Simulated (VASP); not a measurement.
# ZnCd3 (Fm-3m) in VASP: single point with PBEsol

Aim: the single point of ZnCd3 with PBEsol.

Everything below comes from runs of VASP 6.6.1. Logs are shortened: lines on timing, memory, paths and dates and some standing lists are left out, and cuts for length are marked.

## (1) The cell of the first run

It takes space group Fm-3m (No. 225, cubic). Conventional cell: a = 7.134 Å, b = 7.134 Å, c = 7.134 Å, α = 90.00°, β = 90.00°, γ = 90.00°. Zn (site symmetry m-3m) has 14 Cd at 3.09 to 3.57 Å within 4.1 Å. Cd (site symmetry m-3m) has 8 Cd at 3.09 Å and 6 Zn at 3.57 Å within 4.1 Å. Within 4.1 Å of Cd (site symmetry -43m) lie 4 Zn at 3.09 Å and 10 Cd at 3.09 to 3.57 Å.

## (2) Single point, PBEsol (Mg replaced by Zn, lengths x 0.980, strained)

INCAR reads:

```
SYSTEM = ZnCd3
  PREC = Accurate
  ENCUT = 500
  EDIFF = 1E-6
  ISMEAR = 0
  SIGMA = 0.1
  LREAL = .FALSE.
  LASPH = .TRUE.
  NELM = 120
  ALGO = Normal
  ISIF = 2
  LWAVE = .FALSE.
  LCHARG = .TRUE.
  GGA = PS
  LELF = .TRUE.
  LVHAR = .TRUE.
  NBANDS = 32
  GGA_COMPAT = .FALSE.
```

KPOINTS reads:

```
Automatic mesh
0
G
  4 4 4
  0 0 0
```

POSCAR reads:

```
ZnCd3
1.0
    0.0000000000      3.5671502093      3.5671502093
    3.5671502093      0.0000000000      3.5671502093
    3.5671502093      3.5671502093      0.0000000000
Zn Cd
1 3
Direct
    0.5000000000      0.5000000000      0.5000000000
    0.0000000000      0.0000000000      0.0000000000
    0.2500000000      0.2500000000      0.2500000000
    0.7500000000      0.7500000000      0.7500000000
```

Potentials or basis: VASP PAW PBE potentials, release 64 (Zn, Cd).

Run with:

```sh
$ cat potpaw_PBE.64/Zn/POTCAR potpaw_PBE.64/Cd/POTCAR > POTCAR
$ mpirun -np 1 vasp_std > vasp.out
```

OUTCAR:

```text
SYSTEM = ZnCd3
   PREC = Accurate
   ENCUT = 500
   EDIFF = 1E-6
   ISMEAR = 0
   LREAL = .FALSE.
   LASPH = .TRUE.
   NELM = 120
   ISIF = 2
   GGA = PS

 ion  position               nearest neighbor table
   1  0.500  0.500  0.500-   3 3.09   4 3.09   3 3.09   3 3.09   3 3.09   4 3.09   4 3.09   4 3.09

   2  0.000  0.000  0.000-   3 3.09   4 3.09   4 3.09   4 3.09   4 3.09   3 3.09   3 3.09   3 3.09

   3  0.250  0.250  0.250-   1 3.09   2 3.09   2 3.09   2 3.09   2 3.09   1 3.09   1 3.09   1 3.09
                             4 3.57   4 3.57   4 3.57   4 3.57   4 3.57   4 3.57
   4  0.750  0.750  0.750-   1 3.09   2 3.09   1 3.09   1 3.09   1 3.09   2 3.09   2 3.09   2 3.09
                             3 3.57   3 3.57   3 3.57   3 3.57   3 3.57   3 3.57

  LATTYP: Found a face centered cubic cell.
 ALAT       =     7.1343004186

  Lattice vectors:

 A1 = (   0.0000000000,   3.5671502093,   3.5671502093)
 A2 = (   3.5671502093,   0.0000000000,   3.5671502093)
 A3 = (   3.5671502093,   3.5671502093,   0.0000000000)

Analysis of symmetry for initial positions (statically):
=====================================================================
 Subroutine PRICEL returns:
 Original cell was already a primitive cell.

 Routine SETGRP: Setting up the symmetry group for a
 face centered cubic supercell.

 Subroutine GETGRP returns: Found 48 space group operations
 (whereof 48 operations were pure point group operations)
 out of a pool of 48 trial point group operations.

The static configuration has the point symmetry O_h .

Analysis of symmetry for dynamics (positions and initial velocities):
=====================================================================
 Subroutine PRICEL returns:
 Original cell was already a primitive cell.

 Routine SETGRP: Setting up the symmetry group for a
 face centered cubic supercell.

 Subroutine GETGRP returns: Found 48 space group operations
 (whereof 48 operations were pure point group operations)
 out of a pool of 48 trial point group operations.

The dynamic configuration has the point symmetry O_h .

 Subroutine INISYM returns: Found 48 space group operations
 (whereof 48 operations are pure point group operations),
 and found     1 'primitive' translations

----------------------------------------------------------------------------------------

                                     Primitive cell

  volume of cell :      90.7808

  direct lattice vectors                    reciprocal lattice vectors
     0.000000000  3.567150209  3.567150209    -0.140167913  0.140167913  0.140167913
     3.567150209  0.000000000  3.567150209     0.140167913 -0.140167913  0.140167913
     3.567150209  3.567150209  0.000000000     0.140167913  0.140167913 -0.140167913

  length of vectors
     5.044712205  5.044712205  5.044712205     0.242777947  0.242777947  0.242777947

  position of ions in fractional coordinates (direct lattice)
     0.500000000  0.500000000  0.500000000
     0.000000000  0.000000000  0.000000000
     0.250000000  0.250000000  0.250000000
     0.750000000  0.750000000  0.750000000

  ion indices of the primitive-cell ions
   primitive index   ion index
                 1           1
                 2           2
                 3           3
                 4           4

----------------------------------------------------------------------------------------

 KPOINTS: Automatic mesh

Automatic generation of k-mesh.
 Grid dimensions read from file:
 generate k-points for:    4    4    4

 Generating k-lattice:

  Cartesian coordinates                     Fractional coordinates (reciprocal lattice)
    -0.035041978  0.035041978  0.035041978     0.250000000  0.000000000  0.000000000
     0.035041978 -0.035041978  0.035041978     0.000000000  0.250000000  0.000000000
     0.035041978  0.035041978 -0.035041978     0.000000000  0.000000000  0.250000000

  Length of vectors
     0.060694487  0.060694487  0.060694487

  Shift w.r.t. Gamma in fractional coordinates (k-lattice)
     0.000000000  0.000000000  0.000000000

 Subroutine IBZKPT returns following result:
 ===========================================

 Found      8 irreducible k-points:

 Following reciprocal coordinates:
            Coordinates               Weight
  0.000000  0.000000  0.000000      1.000000
  0.250000  0.000000  0.000000      8.000000
  0.500000  0.000000  0.000000      4.000000
  0.250000  0.250000  0.000000      6.000000
  0.500000  0.250000  0.000000     24.000000
 -0.250000  0.250000  0.000000     12.000000
  0.500000  0.500000  0.000000      3.000000
 -0.250000  0.500000  0.250000      6.000000
   k-points           NKPTS =      8   k-points in BZ     NKDIM =      8   number of bands    NBANDS=     32
   number of dos      NEDOS =    301   number of ions     NIONS =      4
   total plane-waves  NPLWV =  64000
   dimension x,y,z NGX =    40 NGY =   40 NGZ =   40
   dimension x,y,z NGXF=    80 NGYF=   80 NGZF=   80
   ions per type =               1   3
   NGX,Y,Z   is equivalent  to a cutoff of  13.18, 13.18, 13.18 a.u.
   NGXF,Y,Z  is equivalent  to a cutoff of  26.36, 26.36, 26.36 a.u.
 SYSTEM =  ZnCd3
   PREC   = accura    normal or accurate (medium, high low for compatibility)
   ISTART =      0    job   : 0-new  1-cont  2-samecut
   ICHARG =      2    charge: 1-file 2-atom 10-const
   ISPIN  =      1    spin polarized calculation?
   LNONCOLLINEAR =      F non collinear calculations
   LSORBIT =      F    spin-orbit coupling
   LASPH  =      T    aspherical Exc in radial PAW
   ENCUT  =  500.0 eV  36.75 Ry    6.06 a.u.   9.20  9.20  9.20*2*pi/ulx,y,z
   NELM   =    120;   NELMIN=  2; NELMDL= -5     # of ELM steps
   EDIFF  = 0.1E-05   stopping-criterion for ELM
   LREAL  =      F    real-space projection
   EDIFFG = 0.1E-04   stopping-criterion for IOM
   NSW    =      0    number of steps for IOM
   IBRION =     -1    ionic relax: 0-MD 1-quasi-New 2-CG
   NFREE  =      0    steps in history (QN), initial steepest desc. (CG)
   ISIF   =      2    stress and relaxation
   ISYM   =      2    0-nonsym 1-usesym 2-fastsym
   POTIM  = 0.5000    time-step for ionic-motion
   TEBEG  =    0.0;   TEEND  =   0.0 temperature during run
   PSTRESS=    0.0 pullay stress
   NELECT =      48.0000    total number of electrons
   NUPDOWN=      -1.0000    fix difference up-down
   EMIN   =  10.00;   EMAX   =-10.00  energy-range for DOS
   EFERMI =   0.00;   METHOD = LEGACY
   ISMEAR =     0;   SIGMA  =   0.10  broadening in eV -4-tet -1-fermi 0-gaus
   EFERMI_NEDOS =   21; number of points for ismear=-14 and -15
   IALGO  =     38    algorithm
   IMIX   =      4    mixing-type and parameters
     AMIX     =   0.40;   BMIX     =  1.00
     AMIX_MAG =   1.60;   BMIX_MAG =  1.00
  volume/ion in A,a.u.               =      22.70       153.15
  Fermi-wavevector in a.u.,A,eV,Ry     =   1.323804  2.501628 23.843643  1.752458
  Thomas-Fermi vector in A             =   2.453386
   LORBIT       =      0    0 simple, 1 ext, 2 COOP (PROOUT), +10 PAW based schemes
   GGA     = PS    functional components
   LHFCALC =     F    Hartree Fock is set to
   AEXX    =    0.0000 exact exchange contribution
   IVDW    =     0    specifies the selected vdW correction
   LEPSILON=     F    determine dielectric tensor
   LRPA    =     F    only Hartree local field effects (RPA)
 non-spin polarized calculation
 Gauss-broadening in eV      SIGMA  =   0.10
  energy-cutoff  :      500.00
  volume of cell :       90.78
 maximum number of plane-waves:      2332
 NGX is ok and might be reduce to    40
   NGX = 19   NGY = 19   NGZ = 19

 number of electron      47.9999991 magnetization

 Free energy of the ion-electron system (eV)
  ---------------------------------------------------
  ext. energy  EPLUGINS =         0.00000000
  ---------------------------------------------------
  free energy    TOTEN  =        -4.40061628 eV

  energy without entropy =       -4.39480316  energy(sigma->0) =       -4.39770972

 E-fermi :   1.5237     XC(G=0): -10.6680

 val. band max:        1.5211095508   @ k =   0.2500   0.2500   0.0000
 cond. band min:       1.9638265160   @ k =  -0.2500   0.2500   0.0000
 fundamental gap:      0.4427169652
 Fermi energy:         1.5237203386

 k-point     1 :       0.0000    0.0000    0.0000
  band No.  band energies     occupation
      1      -7.2515      2.00000
      2      -7.2515      2.00000
      3      -7.0012      2.00000
      4      -7.0012      2.00000
      5      -7.0012      2.00000
      6      -6.9553      2.00000
[... 24 lines left out ...]
     31       5.4432      0.00000
     32       5.4432      0.00000

 k-point     2 :       0.2500    0.0000    0.0000
  band No.  band energies     occupation
      1      -7.1468      2.00000
      2      -7.1468      2.00000
      3      -7.1450      2.00000
      4      -7.0926      2.00000
      5      -7.0926      2.00000
      6      -6.8472      2.00000
[... 24 lines left out ...]
     31       6.4783      0.00000
     32       9.0430      0.00000

 k-point     3 :       0.5000    0.0000    0.0000
  band No.  band energies     occupation
      1      -7.1430      2.00000
      2      -7.1430      2.00000
      3      -7.0781      2.00000
      4      -6.9683      2.00000
      5      -6.9683      2.00000
      6      -6.8333      2.00000
[... 24 lines left out ...]
     31       9.6558      0.00000
     32       9.6558      0.00000

 k-point     4 :       0.2500    0.2500    0.0000
  band No.  band energies     occupation
      1      -7.1846      2.00000
      2      -7.1432      2.00000
      3      -7.1432      2.00000
      4      -7.1294      2.00000
      5      -7.0376      2.00000
      6      -6.9662      2.00000
[... 24 lines left out ...]
     31       8.2385      0.00000
     32       8.2385      0.00000

 k-point     5 :       0.5000    0.2500    0.0000
  band No.  band energies     occupation
      1      -7.1950      2.00000
      2      -7.1591      2.00000
      3      -7.1261      2.00000
      4      -7.0942      2.00000
      5      -6.9639      2.00000
      6      -6.8402      2.00000
[... 24 lines left out ...]
     31       9.4771      0.00000
     32       9.9897      0.00000

 k-point     6 :      -0.2500    0.2500    0.0000
  band No.  band energies     occupation
      1      -7.2121      2.00000
      2      -7.1144      2.00000
      3      -7.0977      2.00000
      4      -7.0728      2.00000
      5      -7.0091      2.00000
      6      -6.8789      2.00000
[... 24 lines left out ...]
     31       8.5592      0.00000
     32       9.7130      0.00000

 k-point     7 :       0.5000    0.5000    0.0000
  band No.  band energies     occupation
      1      -7.2799      2.00000
      2      -7.1756      2.00000
      3      -7.1662      2.00000
      4      -7.1662      2.00000
      5      -6.9284      2.00000
      6      -6.7357      2.00000
[... 24 lines left out ...]
     31       9.9359      0.00000
     32       9.9373      0.00000

 k-point     8 :      -0.2500    0.5000    0.2500
  band No.  band energies     occupation
      1      -7.1634      2.00000
      2      -7.1634      2.00000
      3      -7.1328      2.00000
      4      -7.1246      2.00000
      5      -7.0077      2.00000
      6      -6.8274      2.00000
[... 24 lines left out ...]
     31      10.0476      0.00000
     32      10.4682      0.00000

------------------------ aborting loop because EDIFF is reached ----------------------------------------

  FORCE on cell =-STRESS in cart. coord.  units (eV):
  Direction    XX          YY          ZZ          XY          YZ          ZX
  --------------------------------------------------------------------------------------
  -------------------------------------------------------------------------------------
  Total       -3.1357517     -3.1357517     -3.1357517      0.0000000      0.0000000     -0.0000000
  in kB      -55.3424090    -55.3424090    -55.3424090      0.0000000      0.0000000     -0.0000000
  external PRESSURE =     -55.3424090 kB  Pullay stress =       0.0000000 kB

 VOLUME and BASIS-vectors are now :
 -----------------------------------------------------------------------------
  energy-cutoff  :      500.00
  volume of cell :       90.78
      direct lattice vectors                 reciprocal lattice vectors
     0.000000000  3.567150209  3.567150209    -0.140167913  0.140167913  0.140167913
     3.567150209  0.000000000  3.567150209     0.140167913 -0.140167913  0.140167913
     3.567150209  3.567150209  0.000000000     0.140167913  0.140167913 -0.140167913

 POSITION                                       TOTAL-FORCE (eV/Angst)
 -----------------------------------------------------------------------------------
      3.56715      3.56715      3.56715         0.000000     -0.000000      0.000000
      0.00000      0.00000      0.00000         0.000000     -0.000000      0.000000
      1.78358      1.78358      1.78358        -0.000000     -0.000000     -0.000000
      5.35073      5.35073      5.35073         0.000000      0.000000      0.000000
 -----------------------------------------------------------------------------------
    total drift:                               -0.000000      0.000000      0.000000

  FREE ENERGIE OF THE ION-ELECTRON SYSTEM (eV)
  ---------------------------------------------------
  free  energy   TOTEN  =        -4.4006162804 eV

  energy  without entropy=       -4.3948031648  energy(sigma->0) =       -4.39770972
```

It took 21 s on 1 thread of Intel Xeon 8481C, shared host; peak memory 0.24 GiB.

What came out:

```yaml
Free_energy: -4.4006 eV
Pressure: -5.5 GPa
Band_gap_on_the_k_mesh: zero (bands 24 and 25 overlap by 3.41 eV)
```

Caveat: the k points lie up to 0.38 Å⁻¹ apart, too coarse for converged energies and pressures of a metal; the cell differs from its parent crystal (Mg replaced by Zn, lengths x 0.980, strained); the PAW data sets were made with another functional, which shifts forces and pressure a little.

The gap in the log of VASP goes by the Fermi energy; the results here count the filled bands.